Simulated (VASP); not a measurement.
# Ag3Pt4 in VASP: settings compared, part 3 of 3

VASP 6.6.1. The steps go on from the part before.

**6. Work function, PW91**

File INCAR:

```
PREC = Accurate
ENCUT = 520
EDIFF = 1E-6
ISMEAR = -1
SIGMA = 0.05
LREAL = False
LASPH = True
NELM = 60
ALGO = Fast
ISIF = 2
LWAVE = False
LCHARG = True
LDIPOL = True
IDIPOL = 3
DIPOL = 0.5 0.5 0.500
GGA = 91
LELF = True
LVHAR = True
LVACPOTAV = True
```

File KPOINTS:

```
Automatic mesh
0
Gamma
  8 8 1
```

File POSCAR:

```
Ag3Pt4
1.0
    2.7953457527      0.0000000000      0.0000000000
   -1.3976728764      2.4208404343      0.0000000000
    0.0000000000      0.0000000000     29.2394945589
Pt Ag
4 3
Direct
    0.3333333333      0.6666666667      0.2565023819
    0.0000000000      0.0000000000      0.4188341273
    0.6666666667      0.3333333333      0.5811658727
    0.3333333333      0.6666666667      0.7434976181
    0.6666666667      0.3333333333      0.3376682546
    0.3333333333      0.6666666667      0.5000000000
    0.0000000000      0.0000000000      0.6623317454
```

Potentials or basis: VASP PAW PBE potentials, release 64 (Pt, Ag).

On the command line:

```console
> cat potpaw_PBE.64/Pt/POTCAR potpaw_PBE.64/Ag/POTCAR > POTCAR
> mpirun -np 1 vasp_std > vasp.out
```

OUTCAR:

```text
PREC = Accurate
   ENCUT = 520
   EDIFF = 1E-6
   ISMEAR = -1
   LREAL = False
   LASPH = True
   NELM = 60
   ISIF = 2
   GGA = 91

 ion  position               nearest neighbor table
   1  0.333  0.667  0.257-   5 2.87   5 2.87   5 2.87
   2  0.000  0.000  0.419-   6 2.87   5 2.87   6 2.87   5 2.87   6 2.87   5 2.87
   3  0.667  0.333  0.581-   6 2.87   7 2.87   6 2.87   7 2.87   7 2.87   6 2.87
   4  0.333  0.667  0.743-   7 2.87   7 2.87   7 2.87
   5  0.667  0.333  0.338-   1 2.87   2 2.87   1 2.87   2 2.87   2 2.87   1 2.87
   6  0.333  0.667  0.500-   3 2.87   2 2.87   3 2.87   2 2.87   2 2.87   3 2.87
   7  0.000  0.000  0.662-   4 2.87   3 2.87   4 2.87   3 2.87   4 2.87   3 2.87

  LATTYP: Found a hexagonal cell.
 ALAT       =     2.7953457527
 C/A-ratio  =    10.4600636721

  Lattice vectors:

 A1 = (   2.7953457527,   0.0000000000,   0.0000000000)
 A2 = (  -1.3976728764,   2.4208404343,   0.0000000000)
 A3 = (   0.0000000000,   0.0000000000,  29.2394945589)

Analysis of symmetry for initial positions (statically):
=====================================================================
 Subroutine PRICEL returns:
 Original cell was already a primitive cell.

 Routine SETGRP: Setting up the symmetry group for a
 hexagonal supercell.

 Subroutine GETGRP returns: Found 12 space group operations
 (whereof  6 operations were pure point group operations)
 out of a pool of 24 trial point group operations.

The static configuration has the point symmetry C_3v.
 The point group associated with its full space group is D_3d.

Analysis of symmetry for dynamics (positions and initial velocities):
=====================================================================
 Subroutine PRICEL returns:
 Original cell was already a primitive cell.

 Routine SETGRP: Setting up the symmetry group for a
 hexagonal supercell.

 Subroutine GETGRP returns: Found 12 space group operations
 (whereof  6 operations were pure point group operations)
 out of a pool of 24 trial point group operations.

The dynamic configuration has the point symmetry C_3v.
 The point group associated with its full space group is D_3d.

 Subroutine INISYM returns: Found 12 space group operations
[... 122 lines left out ...]
   LRPA    =     F    only Hartree local field effects (RPA)
 non-spin polarized calculation
 RMM-DIIS sequential band-by-band and
  energy-cutoff  :      520.00
  volume of cell :      197.87
 maximum number of plane-waves:      5365
 NGX is ok and might be reduce to    24
   NGX = 11   NGY = 11   NGZ =109

 number of electron      73.0000009 magnetization

 dipolmoment           0.000000      0.000000     -0.000000 electrons x Angstroem

 Free energy of the ion-electron system (eV)
  ---------------------------------------------------
  ext. energy  EPLUGINS =         0.00000000
  ---------------------------------------------------
  free energy    TOTEN  =       -31.92225007 eV

  energy without entropy =      -31.86994688  energy(sigma->0) =      -31.89609848

 E-fermi :   2.8119     XC(G=0):  -7.8965

 val. band max:        2.8115712707   @ k =   0.2500   0.1250   0.0000
 cond. band min:       2.8319745900   @ k =   0.2500   0.1250   0.0000
 fundamental gap:      0.0204033194
 Fermi energy:         2.8119219988

 k-point     1 :       0.0000    0.0000    0.0000
  band No.  band energies     occupation
      1      -5.6268      2.00000
      2      -5.1845      2.00000
      3      -4.5148      2.00000
      4      -4.3475      2.00000
      5      -3.5578      2.00000
      6      -3.3870      2.00000
[... 449 lines left out ...]
     42       8.4507      0.00000
     43       8.5916      0.00000

------------------------ aborting loop because EDIFF is reached ----------------------------------------

  FORCE on cell =-STRESS in cart. coord.  units (eV):
  Direction    XX          YY          ZZ          XY          YZ          ZX
  --------------------------------------------------------------------------------------
  -------------------------------------------------------------------------------------
  Total       -0.7878252     -0.7878252      2.1786696      0.0000000      0.0000000      0.0000000
  in kB       -6.3792389     -6.3792389     17.6412925      0.0000000      0.0000000      0.0000000
  external PRESSURE =       1.6276049 kB  Pullay stress =       0.0000000 kB

 VOLUME and BASIS-vectors are now :
 -----------------------------------------------------------------------------
  energy-cutoff  :      520.00
  volume of cell :      197.87
      direct lattice vectors                 reciprocal lattice vectors
     2.795345753  0.000000000  0.000000000     0.357737500  0.206539842  0.000000000
    -1.397672876  2.420840434  0.000000000     0.000000000  0.413079683  0.000000000
     0.000000000  0.000000000 29.239494559     0.000000000  0.000000000  0.034200318

 POSITION                                       TOTAL-FORCE (eV/Angst)
 -----------------------------------------------------------------------------------
     -0.00000      1.61389      7.50000        -0.000000      0.000000     -0.116224
      0.00000      0.00000     12.24650        -0.000000     -0.000000      0.040474
      1.39767      0.80695     16.99300        -0.000000     -0.000000     -0.040474
     -0.00000      1.61389     21.73949         0.000000     -0.000000      0.116224
      1.39767      0.80695      9.87325        -0.000000     -0.000000     -0.083159
     -0.00000      1.61389     14.61975         0.000000     -0.000000      0.000000
      0.00000      0.00000     19.36625         0.000000     -0.000000      0.083159
 -----------------------------------------------------------------------------------
    total drift:                                0.000000     -0.000000     -0.000000

  FREE ENERGIE OF THE ION-ELECTRON SYSTEM (eV)
  ---------------------------------------------------
  free  energy   TOTEN  =       -31.9222500734 eV

  energy  without entropy=      -31.8699468766  energy(sigma->0) =      -31.89609848

 vacuum level on the upper side and lower side of the slab         8.596         8.596
```

OSZICAR:

```text
N       E                     dE             d eps       ncg     rms          rms(c)
DAV:   1     0.498032348813E+03    0.49803E+03   -0.35690E+04   860   0.154E+03
DAV:   2    -0.100597741650E+02   -0.50809E+03   -0.49007E+03   952   0.334E+02
DAV:   3    -0.334629665155E+02   -0.23403E+02   -0.21919E+02  1034   0.631E+01
DAV:   4    -0.343727738943E+02   -0.90981E+00   -0.87936E+00   963   0.110E+01
[... 16 lines left out ...]
RMM:  21    -0.319222453754E+02   -0.13687E-04   -0.11466E-05   613   0.572E-03    0.205E-03
RMM:  22    -0.319222469900E+02   -0.16146E-05   -0.61601E-07   337   0.206E-03    0.263E-03
RMM:  23    -0.319222487312E+02   -0.17412E-05   -0.19068E-07   256   0.164E-03    0.508E-04
RMM:  24    -0.319222498329E+02   -0.11017E-05   -0.41076E-07   385   0.187E-03    0.245E-03
RMM:  25    -0.319222500734E+02   -0.24057E-06   -0.18633E-07   168   0.107E-03
   1 F= -.31922250E+02 E0= -.31896098E+02  d E =-.523032E-01
```

It took 96 s on 1 thread of Intel Xeon 6975P-C (Granite Rapids), shared host; peak memory 0.38 GiB.

Results:

* Free energy: -31.9223 eV
* Largest force: 0.116 eV/Å
* Band gap on the k mesh: none (metal or under the smearing width)
* Work function of the upper face: 5.78 eV
* Work function of the lower face: 5.78 eV

Forces on the atoms (eV/Å):
```
Pt   0.000  0.000 -0.116
Pt   0.000  0.000  0.040
Pt   0.000  0.000 -0.040
Pt   0.000  0.000  0.116
Ag   0.000  0.000 -0.083
Ag   0.000  0.000  0.000
Ag   0.000  0.000  0.083
```

Caveat: the PAW data sets were made with another functional, which shifts forces and pressure a little.

**7. Summary**

| level | gap on the mesh (eV) | largest force (eV/Å) | work function (eV) |
| --- | --- | --- | --- |
| PBEsol | none | 0.29 | 5.87 |
| RPBE | none | 0.25 | 5.56 |
| revPBE | none | 0.20 | 5.59 |
| BLYP | none | 0.55 | 5.46 |
| PW91 | none | 0.12 | 5.78 |

Alike in all rows: task work function; potentials or basis VASP PAW PBE potentials, release 64 (Pt, Ag); no spin polarisation; cell as given; k mesh 8 × 8 × 1; cutoff (eV) 520; smearing fermi-dirac 0.05 eV.

Every run on the cell as given and a fine mesh finds a metal.

Caveats: the PAW data sets were made with another functional, which shifts forces and pressure a little.

Total energies depend on the potentials used, so only differences within one code and one set of settings carry meaning.
